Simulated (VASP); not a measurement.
# LuBi (Fm-3m) in VASP: single point with PBEsol

Aim: the single point of LuBi with PBEsol.

All numbers are computed with VASP 6.6.1; they aren't measurements. Logs are shortened: lines on timing, memory, paths and dates and some standing lists are left out, and cuts for length are marked.

## (1) The cell of the first run

Symmetry: Fm-3m, No. 225, cubic system. Conventional cell: a = 6.265 Å, b = 6.265 Å, c = 6.265 Å, α = 90.00°, β = 90.00°, γ = 90.00°. Lu (site symmetry m-3m) has 6 Bi at 3.13 Å within 4.1 Å. Within 4.1 Å of Bi (site symmetry m-3m) lie 6 Lu at 3.13 Å.

## (2) Single point, PBEsol, non-collinear spin, zero start, spin-orbit coupling

Input file INCAR:

```
  PREC = Accurate
  ENCUT = 520
  EDIFF = 1E-6
  ISMEAR = -1
  SIGMA = 0.05
  LREAL = False
  LASPH = True
  NELM = 150
  ALGO = Normal
  ISIF = 2
  LWAVE = False
  LCHARG = True
  MAGMOM = 0 0 0 0 0 0
  LORBIT = 11
  LSORBIT = True
  GGA_COMPAT = False
  LORBMOM = True
  GGA = PS
  LVHAR = True
  NBANDS = 52
```

Input file KPOINTS:

```
Automatic mesh
0
Gamma
  6 6 6
```

Input file POSCAR:

```
LuBi
1.0
    0.0000000000      3.1326815300      3.1326815300
    3.1326815300      0.0000000000      3.1326815300
    3.1326815300      3.1326815300      0.0000000000
Lu Bi
1 1
Direct
    0.5000000000      0.5000000000      0.5000000000
    0.0000000000      0.0000000000      0.0000000000
```

Potentials or basis: VASP PAW PBE potentials, release 64 (Lu, Bi_d).

On the command line:

```
$ cat potpaw_PBE.64/Lu/POTCAR potpaw_PBE.64/Bi_d/POTCAR > POTCAR
$ mpirun -np 1 vasp_ncl > vasp.out
```

OUTCAR:

```text
PREC = Accurate
   ENCUT = 520
   EDIFF = 1E-6
   ISMEAR = -1
   LREAL = False
   LASPH = True
   NELM = 150
   ISIF = 2
   LORBIT = 11
   LSORBIT = True
   GGA = PS

 ion  position               nearest neighbor table
   1  0.500  0.500  0.500-   2 3.13   2 3.13   2 3.13   2 3.13   2 3.13   2 3.13
   2  0.000  0.000  0.000-   1 3.13   1 3.13   1 3.13   1 3.13   1 3.13   1 3.13

  LATTYP: Found a face centered cubic cell.
 ALAT       =     6.2653630600

  Lattice vectors:

 A1 = (   0.0000000000,   3.1326815300,   3.1326815300)
 A2 = (   3.1326815300,   0.0000000000,   3.1326815300)
 A3 = (   3.1326815300,   3.1326815300,   0.0000000000)

Analysis of symmetry for initial positions (statically):
=====================================================================
 Subroutine PRICEL returns:
 Original cell was already a primitive cell.

 Routine SETGRP: Setting up the symmetry group for a
 face centered cubic supercell.

 Subroutine GETGRP returns: Found 48 space group operations
 (whereof 48 operations were pure point group operations)
 out of a pool of 48 trial point group operations.

The static configuration has the point symmetry O_h .

Analysis of symmetry for dynamics (positions and initial velocities):
=====================================================================
 Subroutine PRICEL returns:
 Original cell was already a primitive cell.

 Routine SETGRP: Setting up the symmetry group for a
 face centered cubic supercell.

 Subroutine GETGRP returns: Found 48 space group operations
 (whereof 48 operations were pure point group operations)
 out of a pool of 48 trial point group operations.

The dynamic configuration has the point symmetry O_h .

Analysis of structural, dynamic, and magnetic symmetry:
=====================================================================
 Subroutine PRICEL returns:
 Original cell was already a primitive cell.

 Routine SETGRP: Setting up the symmetry group for a
 face centered cubic supercell.

 Subroutine GETGRP returns: Found 48 space group operations
 (whereof 48 operations were pure point group operations)
 out of a pool of 48 trial point group operations.

The overall configuration has the point symmetry O_h .

 Subroutine INISYM returns: Found 48 space group operations
 (whereof 48 operations are pure point group operations),
 and found     1 'primitive' translations

----------------------------------------------------------------------------------------

                                     Primitive cell

  volume of cell :      61.4864

  direct lattice vectors                    reciprocal lattice vectors
     0.000000000  3.132681530  3.132681530    -0.159607670  0.159607670  0.159607670
     3.132681530  0.000000000  3.132681530     0.159607670 -0.159607670  0.159607670
     3.132681530  3.132681530  0.000000000     0.159607670  0.159607670 -0.159607670

  length of vectors
     4.430280706  4.430280706  4.430280706     0.276448594  0.276448594  0.276448594

  position of ions in fractional coordinates (direct lattice)
     0.500000000  0.500000000  0.500000000
     0.000000000  0.000000000  0.000000000

  ion indices of the primitive-cell ions
   primitive index   ion index
                 1           1
                 2           2

----------------------------------------------------------------------------------------

 KPOINTS: Automatic mesh

Automatic generation of k-mesh.
 Grid dimensions read from file:
 generate k-points for:    6    6    6

 Generating k-lattice:

  Cartesian coordinates                     Fractional coordinates (reciprocal lattice)
    -0.026601278  0.026601278  0.026601278     0.166666667  0.000000000  0.000000000
     0.026601278 -0.026601278  0.026601278     0.000000000  0.166666667  0.000000000
     0.026601278  0.026601278 -0.026601278     0.000000000  0.000000000  0.166666667

  Length of vectors
     0.046074766  0.046074766  0.046074766

  Shift w.r.t. Gamma in fractional coordinates (k-lattice)
     0.000000000  0.000000000  0.000000000

 Subroutine IBZKPT returns following result:
 ===========================================

 Found     16 irreducible k-points:

 Following reciprocal coordinates:
[... 41 lines left out ...]
   ISIF   =      2    stress and relaxation
   ISYM   =      2    0-nonsym 1-usesym 2-fastsym
   POTIM  = 0.5000    time-step for ionic-motion
   TEBEG  =    0.0;   TEEND  =   0.0 temperature during run
   PSTRESS=    0.0 pullay stress
   NELECT =      40.0000    total number of electrons
   NUPDOWN=      -1.0000    fix difference up-down
   EMIN   =  10.00;   EMAX   =-10.00  energy-range for DOS
   EFERMI =   0.00;   METHOD = LEGACY
   ISMEAR =    -1;   SIGMA  =   0.05  broadening in eV -4-tet -1-fermi 0-gaus
   EFERMI_NEDOS =   21; number of points for ismear=-14 and -15
   IALGO  =     38    algorithm
   IMIX   =      4    mixing-type and parameters
     AMIX     =   0.40;   BMIX     =  1.00
     AMIX_MAG =   1.60;   BMIX_MAG =  1.00
  volume/ion in A,a.u.               =      30.74       207.47
  Fermi-wavevector in a.u.,A,eV,Ry     =   1.418519  2.680613 27.377602  2.012197
  Thomas-Fermi vector in A             =   2.539636
   LORBIT       =     11    0 simple, 1 ext, 2 COOP (PROOUT), +10 PAW based schemes
   GGA     = PS    functional components
   LHFCALC =     F    Hartree Fock is set to
   AEXX    =    0.0000 exact exchange contribution
   IVDW    =     0    specifies the selected vdW correction
   LEPSILON=     F    determine dielectric tensor
   LRPA    =     F    only Hartree local field effects (RPA)
  energy-cutoff  :      520.00
  volume of cell :       61.49
 maximum number of plane-waves:      3352
 NGX is ok and might be reduce to    36
   NGX = 17   NGY = 17   NGZ = 17

 number of electron      40.0000000 magnetization       0.0000000      0.0000000      0.0000000

 number of electron      40.0000002 magnetization      -0.0000000      0.0000000      0.0000000

 number of electron      40.0000002 magnetization       0.0000000     -0.0000000     -0.0000000

 Free energy of the ion-electron system (eV)
  ---------------------------------------------------
  ext. energy  EPLUGINS =         0.00000000
  ---------------------------------------------------
  free energy    TOTEN  =       -12.21255496 eV

  energy without entropy =      -12.20971822  energy(sigma->0) =      -12.21113659

 E-fermi :   4.8325     XC(G=0): -10.3711

 val. band max:        4.7379650131   @ k =   0.1667   0.0000   0.0000
 cond. band min:       4.9624344855   @ k =   0.1667   0.1667   0.0000
 fundamental gap:      0.2244694725
 Fermi energy:         4.8324833249

 k-point     1 :       0.0000    0.0000    0.0000
  band No.  band energies     occupation
      1     -52.2484      1.00000
      2     -52.2484      1.00000
      3     -27.1399      1.00000
      4     -27.1399      1.00000
      5     -20.9142      1.00000
      6     -20.9142      1.00000
[... 869 lines left out ...]
     51       9.8664      0.00000
     52       9.8664      0.00000

------------------------ aborting loop because EDIFF is reached ----------------------------------------

  FORCE on cell =-STRESS in cart. coord.  units (eV):
  Direction    XX          YY          ZZ          XY          YZ          ZX
  --------------------------------------------------------------------------------------
  -------------------------------------------------------------------------------------
  Total       -1.3829648     -1.3829648     -1.3829648     -0.0000000      0.0000000      0.0000000
  in kB      -36.0365313    -36.0365313    -36.0365313     -0.0000000      0.0000000      0.0000000
  external PRESSURE =     -36.0365313 kB  Pullay stress =       0.0000000 kB

 VOLUME and BASIS-vectors are now :
 -----------------------------------------------------------------------------
  energy-cutoff  :      520.00
  volume of cell :       61.49
      direct lattice vectors                 reciprocal lattice vectors
     0.000000000  3.132681530  3.132681530    -0.159607670  0.159607670  0.159607670
     3.132681530  0.000000000  3.132681530     0.159607670 -0.159607670  0.159607670
     3.132681530  3.132681530  0.000000000     0.159607670  0.159607670 -0.159607670

 POSITION                                       TOTAL-FORCE (eV/Angst)
 -----------------------------------------------------------------------------------
      3.13268      3.13268      3.13268        -0.000000      0.000000     -0.000000
      0.00000      0.00000      0.00000         0.000000     -0.000000      0.000000
 -----------------------------------------------------------------------------------
    total drift:                                0.000000      0.000000      0.000000

  FREE ENERGIE OF THE ION-ELECTRON SYSTEM (eV)
  ---------------------------------------------------
  free  energy   TOTEN  =       -12.2125549596 eV

  energy  without entropy=      -12.2097182160  energy(sigma->0) =      -12.21113659

 orbital moment (x)

 # of ion     p       d       f       tot
 ------------------------------------------------
  1         0.000  -0.000   0.000   0.000
  2        -0.000   0.000   0.000   0.000
 ------------------------------------------------
           -0.000  -0.000   0.000   0.000

 orbital moment (y)

 # of ion     p       d       f       tot
 ------------------------------------------------
  1         0.000   0.000  -0.000  -0.000
  2        -0.000  -0.000   0.000  -0.000
 ------------------------------------------------
           -0.000   0.000  -0.000  -0.000

 orbital moment (z)

 # of ion     p       d       f       tot
 ------------------------------------------------
  1         0.000   0.000   0.000   0.000
  2         0.000   0.000   0.000   0.000
 ------------------------------------------------
            0.000   0.000   0.000   0.000

 Spin-Orbit-Coupling matrix elements

 Ion:    1  E_soc:     -1.4469387
 l=   1
     0.0000000    -0.2289454    -0.2289454
    -0.2289454     0.0000000    -0.2289454
    -0.2289454    -0.2289454     0.0000000
 l=   2
     0.0000000    -0.0003687     0.0000000    -0.0003687    -0.0066336
    -0.0003687     0.0000000    -0.0049752    -0.0003687    -0.0016584
     0.0000000    -0.0049752     0.0000000    -0.0049752     0.0000000
    -0.0003687    -0.0003687    -0.0049752     0.0000000    -0.0016584
    -0.0066336    -0.0016584     0.0000000    -0.0016584     0.0000000
 l=   3
     0.0000000    -0.0005580     0.0000000     0.0000000     0.0000000    -0.0005708    -0.0033300
    -0.0005580     0.0000000    -0.0009299     0.0000000    -0.0009299    -0.0014879    -0.0005580
     0.0000000    -0.0009299     0.0000000    -0.0022201    -0.0003910    -0.0009301     0.0000000
     0.0000000     0.0000000    -0.0022201     0.0000000    -0.0022201     0.0000000     0.0000000
     0.0000000    -0.0009299    -0.0003910    -0.0022201     0.0000000    -0.0009301     0.0000000
    -0.0005708    -0.0014879    -0.0009301     0.0000000    -0.0009301     0.0000000    -0.0005708
    -0.0033300    -0.0005580     0.0000000     0.0000000     0.0000000    -0.0005708     0.0000000

 Ion:    2  E_soc:     -1.5673649
 l=   1
     0.0000000    -0.1939180    -0.1939180
    -0.1939180     0.0000000    -0.1939180
    -0.1939180    -0.1939180     0.0000000
 l=   2
     0.0000000    -0.0135213     0.0000000    -0.0135213    -0.0537882
    -0.0135213     0.0000000    -0.0403411    -0.0135213    -0.0134470
     0.0000000    -0.0403411     0.0000000    -0.0403411     0.0000000
    -0.0135213    -0.0135213    -0.0403411     0.0000000    -0.0134470
    -0.0537882    -0.0134470     0.0000000    -0.0134470     0.0000000
 l=   3
     0.0000000     0.0000000     0.0000000     0.0000000     0.0000000     0.0000000     0.0000000
     0.0000000     0.0000000     0.0000000     0.0000000     0.0000000     0.0000000     0.0000000
     0.0000000     0.0000000     0.0000000     0.0000000     0.0000000     0.0000000     0.0000000
     0.0000000     0.0000000     0.0000000     0.0000000     0.0000000     0.0000000     0.0000000
     0.0000000     0.0000000     0.0000000     0.0000000     0.0000000     0.0000000     0.0000000
     0.0000000     0.0000000     0.0000000     0.0000000     0.0000000     0.0000000     0.0000000
     0.0000000     0.0000000     0.0000000     0.0000000     0.0000000     0.0000000     0.0000000

 total charge

# of ion       s       p       d       f       tot
--------------------------------------------------
    1        2.235   6.053   0.763  13.979  23.030
    2        1.416   1.746   9.888   0.000  13.049
--------------------------------------------------
tot          3.652   7.799  10.650  13.979  36.079

 magnetization (x)

# of ion       s       p       d       f       tot
--------------------------------------------------
    1       -0.000   0.000   0.000   0.000  -0.000
    2       -0.000   0.000  -0.000   0.000   0.000
--------------------------------------------------
tot         -0.000   0.000  -0.000   0.000  -0.000

 magnetization (y)

# of ion       s       p       d       f       tot
--------------------------------------------------
    1       -0.000  -0.000  -0.000   0.000  -0.000
    2       -0.000   0.000   0.000   0.000   0.000
--------------------------------------------------
tot         -0.000   0.000   0.000   0.000   0.000

 magnetization (z)

# of ion       s       p       d       f       tot
--------------------------------------------------
    1        0.000   0.000   0.000   0.000   0.000
    2        0.000   0.000   0.000   0.000   0.000
--------------------------------------------------
tot          0.000   0.000   0.000   0.000   0.000
```

It took 3 min on 1 thread of Intel Xeon Platinum 8259CL at 2.50GHz (Skylake/Cascade Lake), shared host; peak memory 0.42 GiB.

Results:

```yaml
Free_energy: -12.2126 eV
Pressure: -3.6 GPa
Net_moment: 0.00 μB per cell
Valence_electrons_inside_the_program's_atomic_spheres: Lu 23.03; Bi 13.05
```

Moments on the atoms (μB; x, y, z):
```
Lu  0.00 0.00 0.00
Bi  0.00 0.00 0.00
```

Caveat: the cell stands under tension; the PAW data sets were made with another functional, which shifts forces and pressure a little.
